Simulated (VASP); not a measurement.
LiBr (rock salt): the cohesive energy from VASP (plane waves, PAW) at several levels of theory. Atoms are spin-polarised in a large box without symmetry, with the spin fixed by Hund's rule, and may not be in the lowest state of each functional; no zero-point energy is added. Spin–orbit coupling is left out: it would lower the free Br atom and with it the cohesive energies, by an amount that matters beside PBEsol's small error.

```tsv
level	cohesive energy (eV/atom)	error against measurement
LDA	3.49	+6.9 %
PBE	3.04	-7.0 %
PBEsol	3.22	-1.4 %
```

Measured: 3.27 eV/atom at 0 K (as given by Klaus Doll et al., Physical review. B, Condensed matter (1998), arXiv:cond-mat/9801031; zero-point energy (Debye) added).

The cell of the LDA run:

```
CELL_PARAMETERS angstrom
      0.00000     2.65629     2.65629
      2.65629     0.00000     2.65629
      2.65629     2.65629     0.00000
ATOMIC_POSITIONS crystal
  Li 0.00000 0.00000 0.00000
  Br 0.50000 0.50000 0.50000
```

Only levels that ran to the end are used. Left out are those held back, those with too coarse a band path, GW runs whose mesh misses a band edge, hybrids' fits of cells that aren't cubic and levels without matching references; a question may draw on a part of the rest.
